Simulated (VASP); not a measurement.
# LiMg (R-3m) in VASP: notebook

LiMg is run at these levels: PBEsol; tasks: relaxation of shape and atoms at fixed volume.

Everything below comes from runs of VASP 6.6.1. Logs are shortened: lines on timing, memory, paths and dates and some standing lists are left out, and cuts for length are marked.

**1. The cell of the first run**

It takes space group R-3m (No. 166, trigonal). The conventional cell has a = 2.533 Å, b = 2.533 Å, c = 12.489 Å, α = 90.00°, β = 90.00°, γ = 120.00°. Li (site symmetry -3m) has 6 Li at 2.53 Å and 6 Mg at 2.54 Å within 3.3 Å. Within 3.3 Å of Mg (site symmetry -3m) lie 6 Mg at 2.53 Å and 6 Li at 2.54 Å.

**2. Relaxation of shape and atoms at fixed volume, PBEsol**

The input, INCAR:

```
PREC = Accurate
ENCUT = 600
EDIFF = 1E-6
ISMEAR = -1
SIGMA = 0.05
LREAL = F
LASPH = T
NELM = 80
ALGO = Normal
ISIF = 4
LWAVE = F
LCHARG = F
GGA = PS
IBRION = 2
NSW = 50
EDIFFG = -0.01
```

The input, KPOINTS:

```
Automatic mesh
0
Gamma
  14 14 14
```

The input, POSCAR:

```
LiMg
1.0
    1.2664666816      0.7311948796      4.1630140614
   -1.2664666816      0.7311948796      4.1630140614
    0.0000000000     -1.4623897591      4.1630140614
Li Mg
1 1
Direct
    0.0000000000      0.0000000000      0.0000000000
    0.5000000000      0.5000000000      0.5000000000
```

Potentials or basis: VASP PAW PBE potentials, release 64 (Li_sv, Mg).

Run with:

```bash
$ cat potpaw_PBE.64/Li_sv/POTCAR potpaw_PBE.64/Mg/POTCAR > POTCAR
$ mpirun -np 1 vasp_std > vasp.out
```

OUTCAR:

```text
PREC = Accurate
   ENCUT = 600
   EDIFF = 1E-6
   ISMEAR = -1
   LREAL = F
   LASPH = T
   NELM = 80
   ISIF = 4
   GGA = PS
   IBRION = 2
   NSW = 50
   EDIFFG = -0.01

 ion  position               nearest neighbor table
   1  0.000  0.000  0.000-   2 2.54   2 2.54   2 2.54   2 2.54   2 2.54   2 2.54
   2  0.500  0.500  0.500-   1 2.54   1 2.54   1 2.54   1 2.54   1 2.54   1 2.54

  LATTYP: Found a trigonal (rhomboedric) cell.
 ALAT       =     4.4123995607
 COS(alpha) =     0.8352338978

  Lattice vectors:

 A1 = (   1.2664666816,   0.7311948796,   4.1630140614)
 A2 = (  -1.2664666816,   0.7311948796,   4.1630140614)
 A3 = (   0.0000000000,  -1.4623897591,   4.1630140614)

Analysis of symmetry for initial positions (statically):
=====================================================================
 Subroutine PRICEL returns:
 Original cell was already a primitive cell.

 Routine SETGRP: Setting up the symmetry group for a
 trigonal (rhombohedral) supercell.

 Subroutine GETGRP returns: Found 12 space group operations
 (whereof 12 operations were pure point group operations)
 out of a pool of 12 trial point group operations.

The static configuration has the point symmetry D_3d.

Analysis of symmetry for dynamics (positions and initial velocities):
=====================================================================
 Subroutine PRICEL returns:
 Original cell was already a primitive cell.

 Routine SETGRP: Setting up the symmetry group for a
 trigonal (rhombohedral) supercell.

 Subroutine GETGRP returns: Found 12 space group operations
 (whereof 12 operations were pure point group operations)
 out of a pool of 12 trial point group operations.

The dynamic configuration has the point symmetry D_3d.

 Subroutine INISYM returns: Found 12 space group operations
 (whereof 12 operations are pure point group operations),
 and found     1 'primitive' translations

----------------------------------------------------------------------------------------

                                     Primitive cell

  volume of cell :      23.1306

  direct lattice vectors                    reciprocal lattice vectors
     1.266466682  0.731194880  4.163014061     0.394799174  0.227937409  0.080070192
    -1.266466682  0.731194880  4.163014061    -0.394799174  0.227937409  0.080070192
     0.000000000 -1.462389759  4.163014061     0.000000000 -0.455874819  0.080070192

  length of vectors
     4.412399561  4.412399561  4.412399561     0.462853201  0.462853201  0.462853201

  position of ions in fractional coordinates (direct lattice)
     0.000000000  0.000000000  0.000000000
     0.500000000  0.500000000  0.500000000

  ion indices of the primitive-cell ions
   primitive index   ion index
                 1           1
                 2           2

----------------------------------------------------------------------------------------

 KPOINTS: Automatic mesh

Automatic generation of k-mesh.
 Grid dimensions read from file:
 generate k-points for:   14   14   14

 Generating k-lattice:

  Cartesian coordinates                     Fractional coordinates (reciprocal lattice)
     0.028199941  0.016281244  0.005719299     0.071428571  0.000000000 -0.000000000
    -0.028199941  0.016281244  0.005719299     0.000000000  0.071428571 -0.000000000
     0.000000000 -0.032562487  0.005719299     0.000000000  0.000000000  0.071428571

  Length of vectors
     0.033060943  0.033060943  0.033060943

  Shift w.r.t. Gamma in fractional coordinates (k-lattice)
     0.000000000  0.000000000  0.000000000

 Subroutine IBZKPT returns following result:
 ===========================================

 Found    288 irreducible k-points:

 Following reciprocal coordinates:
            Coordinates               Weight
  0.000000  0.000000  0.000000      1.000000
  0.071429 -0.000000  0.000000      6.000000
  0.142857  0.000000  0.000000      6.000000
  0.214286  0.000000  0.000000      6.000000
  0.285714 -0.000000  0.000000      6.000000
  0.357143  0.000000  0.000000      6.000000
[... 16 lines left out ...]
  0.214286  0.142857  0.000000     12.000000
  0.285714  0.142857  0.000000     12.000000
 [... further k-points ...]
   k-points           NKPTS =    288   k-points in BZ     NKDIM =    288   number of bands    NBANDS=      6
   number of dos      NEDOS =    301   number of ions     NIONS =      2
   total plane-waves  NPLWV =  46656
   dimension x,y,z NGX =    36 NGY =   36 NGZ =   36
   dimension x,y,z NGXF=    72 NGYF=   72 NGZF=   72
   ions per type =               1   1
   NGX,Y,Z   is equivalent  to a cutoff of  13.56, 13.56, 13.56 a.u.
   NGXF,Y,Z  is equivalent  to a cutoff of  27.13, 27.13, 27.13 a.u.
 SYSTEM =  unknown system
   PREC   = accura    normal or accurate (medium, high low for compatibility)
   ISTART =      0    job   : 0-new  1-cont  2-samecut
   ICHARG =      2    charge: 1-file 2-atom 10-const
   ISPIN  =      1    spin polarized calculation?
   LNONCOLLINEAR =      F non collinear calculations
   LSORBIT =      F    spin-orbit coupling
   LASPH  =      T    aspherical Exc in radial PAW
   ENCUT  =  600.0 eV  44.10 Ry    6.64 a.u.   8.81  8.81  8.81*2*pi/ulx,y,z
   NELM   =     80;   NELMIN=  2; NELMDL= -5     # of ELM steps
   EDIFF  = 0.1E-05   stopping-criterion for ELM
   LREAL  =      F    real-space projection
   EDIFFG = -.1E-01   stopping-criterion for IOM
   NSW    =     50    number of steps for IOM
   IBRION =      2    ionic relax: 0-MD 1-quasi-New 2-CG
   NFREE  =      1    steps in history (QN), initial steepest desc. (CG)
   ISIF   =      4    stress and relaxation
   ISYM   =      2    0-nonsym 1-usesym 2-fastsym
   POTIM  = 0.5000    time-step for ionic-motion
   TEBEG  =    0.0;   TEEND  =   0.0 temperature during run
   PSTRESS=    0.0 pullay stress
   NELECT =       5.0000    total number of electrons
   NUPDOWN=      -1.0000    fix difference up-down
   EMIN   =  10.00;   EMAX   =-10.00  energy-range for DOS
   EFERMI =   0.00;   METHOD = LEGACY
   ISMEAR =    -1;   SIGMA  =   0.05  broadening in eV -4-tet -1-fermi 0-gaus
   EFERMI_NEDOS =   21; number of points for ismear=-14 and -15
   IALGO  =     38    algorithm
   IMIX   =      4    mixing-type and parameters
     AMIX     =   0.40;   BMIX     =  1.00
     AMIX_MAG =   1.60;   BMIX_MAG =  1.00
  volume/ion in A,a.u.               =      11.57        78.05
  Fermi-wavevector in a.u.,A,eV,Ry     =   0.982508  1.856671 13.134006  0.965322
  Thomas-Fermi vector in A             =   2.113596
   LORBIT       =      0    0 simple, 1 ext, 2 COOP (PROOUT), +10 PAW based schemes
   GGA     = PS    functional components
   LHFCALC =     F    Hartree Fock is set to
   AEXX    =    0.0000 exact exchange contribution
   IVDW    =     0    specifies the selected vdW correction
   LEPSILON=     F    determine dielectric tensor
   LRPA    =     F    only Hartree local field effects (RPA)
 conjugate gradient relaxation of ions
 non-spin polarized calculation
  energy-cutoff  :      600.00
  volume of cell :       23.13
 maximum number of plane-waves:       784
   NGX = 17   NGY = 17   NGZ = 17

--------------------------------------- Ionic step        1  -------------------------------------------

 number of electron       5.0000002 magnetization

 Free energy of the ion-electron system (eV)
  ---------------------------------------------------
  ext. energy  EPLUGINS =         0.00000000
  ---------------------------------------------------
  free energy    TOTEN  =        -2.10226913 eV

  energy without entropy =       -2.09837393  energy(sigma->0) =       -2.10032153

------------------------ aborting loop because EDIFF is reached ----------------------------------------

  FORCE on cell =-STRESS in cart. coord.  units (eV):
  Direction    XX          YY          ZZ          XY          YZ          ZX
  --------------------------------------------------------------------------------------
  -------------------------------------------------------------------------------------
  Total        7.1681233      7.1681233      5.2697269      0.0000000      0.0000000      0.0000000
  in kB      496.5122978    496.5122979    365.0166343      0.0000000      0.0000000      0.0000000
  external PRESSURE =     452.6804100 kB  Pullay stress =       0.0000000 kB

 VOLUME and BASIS-vectors are now :
 -----------------------------------------------------------------------------
  energy-cutoff  :      600.00
  volume of cell :       23.13
      direct lattice vectors                 reciprocal lattice vectors
     1.266466682  0.731194880  4.163014061     0.394799174  0.227937409  0.080070192
    -1.266466682  0.731194880  4.163014061    -0.394799174  0.227937409  0.080070192
     0.000000000 -1.462389759  4.163014061     0.000000000 -0.455874819  0.080070192
[... 73 lines left out ...]
 POSITION                                       TOTAL-FORCE (eV/Angst)
 -----------------------------------------------------------------------------------
     -0.00000      0.00000      0.00000         0.000000      0.000000      0.000000
      0.00000      0.00000      5.75800        -0.000000     -0.000000      0.000000
 -----------------------------------------------------------------------------------
    total drift:                                0.000000      0.000000     -0.000000

  FREE ENERGIE OF THE ION-ELECTRON SYSTEM (eV)
  ---------------------------------------------------
  free  energy   TOTEN  =        -2.1616144747 eV

  energy  without entropy=       -2.1566124123  energy(sigma->0) =       -2.15911344

--------------------------------------- Ionic step        4  -------------------------------------------

 number of electron       5.0000001 magnetization

 Free energy of the ion-electron system (eV)
  ---------------------------------------------------
  ext. energy  EPLUGINS =         0.00000000
  ---------------------------------------------------
  free energy    TOTEN  =        -2.16184314 eV

  energy without entropy =       -2.15665109  energy(sigma->0) =       -2.15924711

 E-fermi :   4.7916     XC(G=0):  -9.8693

 val. band max:        4.7914417651   @ k =   0.5000   0.3571   0.0714
 cond. band min:       4.7966044047   @ k =   0.5000   0.0714   0.0714
 fundamental gap:      0.0051626396
 Fermi energy:         4.7916444095

 k-point     1 :       0.0000    0.0000    0.0000
  band No.  band energies     occupation
      1     -40.2499      2.00000
      2      -2.6449      2.00000
      3       4.3896      1.99936
      4       8.1408      0.00000
      5      21.3288      0.00000
      6      21.3288      0.00000

 k-point     2 :       0.0714   -0.0000    0.0000
  band No.  band energies     occupation
      1     -40.2461      2.00000
      2      -2.5127      2.00000
      3       4.4848      1.99569
      4       8.2259      0.00000
      5      19.0579      0.00000
      6      20.4270      0.00000
[... 181 lines left out ...]
 k-point    23 :       0.2143    0.1429    0.0000
  band No.  band energies     occupation
      1     -40.2265      2.00000
      2      -1.6682      2.00000
      3       4.5620      1.97997
      4       9.3774      0.00000
      5      14.9951      0.00000
      6      16.8714      0.00000

 k-point    24 :       0.2857    0.1429    0.0000
  band No.  band energies     occupation
      1     -40.2132      2.00000
      2      -0.9978      2.00000
      3       4.8725      0.33114
      4       9.8004      0.00000
      5      13.0674      0.00000
      6      15.3055      0.00000

 [... further k-points ...]
[... 5 lines left out ...]
  --------------------------------------------------------------------------------------
  -------------------------------------------------------------------------------------
  Total        6.1921927      6.1921927      6.2120370      0.0000000      0.0000000      0.0000000
  in kB      428.9127993    428.9127994    430.2873520      0.0000000      0.0000000      0.0000000
  external PRESSURE =     429.3709835 kB  Pullay stress =       0.0000000 kB

 VOLUME and BASIS-vectors are now :
 -----------------------------------------------------------------------------
  energy-cutoff  :      600.00
  volume of cell :       23.13
      direct lattice vectors                 reciprocal lattice vectors
     1.315902535  0.759736683  3.856097163     0.379967351  0.219374252  0.086443188
    -1.315902535  0.759736683  3.856097163    -0.379967351  0.219374252  0.086443188
     0.000000000 -1.519473365  3.856097163     0.000000000 -0.438748504  0.086443188

 POSITION                                       TOTAL-FORCE (eV/Angst)
 -----------------------------------------------------------------------------------
     -0.00000      0.00000      0.00000         0.000000      0.000000     -0.000000
      0.00000      0.00000      5.78415        -0.000000     -0.000000      0.000000
 -----------------------------------------------------------------------------------
    total drift:                                0.000000      0.000000     -0.000000

  FREE ENERGIE OF THE ION-ELECTRON SYSTEM (eV)
  ---------------------------------------------------
  free  energy   TOTEN  =        -2.1618431398 eV

  energy  without entropy=       -2.1566510853  energy(sigma->0) =       -2.15924711

 reached required accuracy - stopping structural energy minimisation
```

Wall time 4 min (1 thread of Intel Xeon 8259CL, shared host); peak memory 0.26 GiB.

What came out:

| Quantity | Value |
| --- | --- |
| Free energy | -2.1618 eV |
| Energy gained by relaxing | 29.8 meV/atom |
| Ionic steps | 4 |
| Pressure after relaxing | 42.9 GPa |
| Band gap on the k mesh | zero (an odd number of electrons rules out a gap without spin polarisation) |

Stress tensor (GPa, compression positive):
```
42.89  0.00  0.00
 0.00 42.89  0.00
 0.00  0.00 43.03
```

Step by step:
| step | energy change (eV) | largest force (eV/Å) | pressure (GPa) | volume (Å³) |
| --- | --- | --- | --- | --- |
| 1 | 0.0000 | 0.0000 | 45.27 | 23.13 |
| 2 | -0.0406 | 0.0000 | 44.25 | 23.13 |
| 3 | -0.0593 | 0.0000 | 42.81 | 23.13 |
| 4 | -0.0596 | 0.0000 | 42.94 | 23.13 |

Final structure:
```
Li Mg
1.0
     1.31590    0.75974    3.85610
    -1.31590    0.75974    3.85610
     0.00000   -1.51947    3.85610
Li Mg
1 1
Direct
  0.00000 0.00000 0.00000
  0.50000 0.50000 0.50000
```

Caveat: the cutoff is under 1.25 times the usual one of these potentials, so pressure, stress and relaxed cells hold a basis-set (Pulay) error; the PAW data sets were made with another functional, which shifts forces and pressure a little.

(Continued in part 2 of 2.)
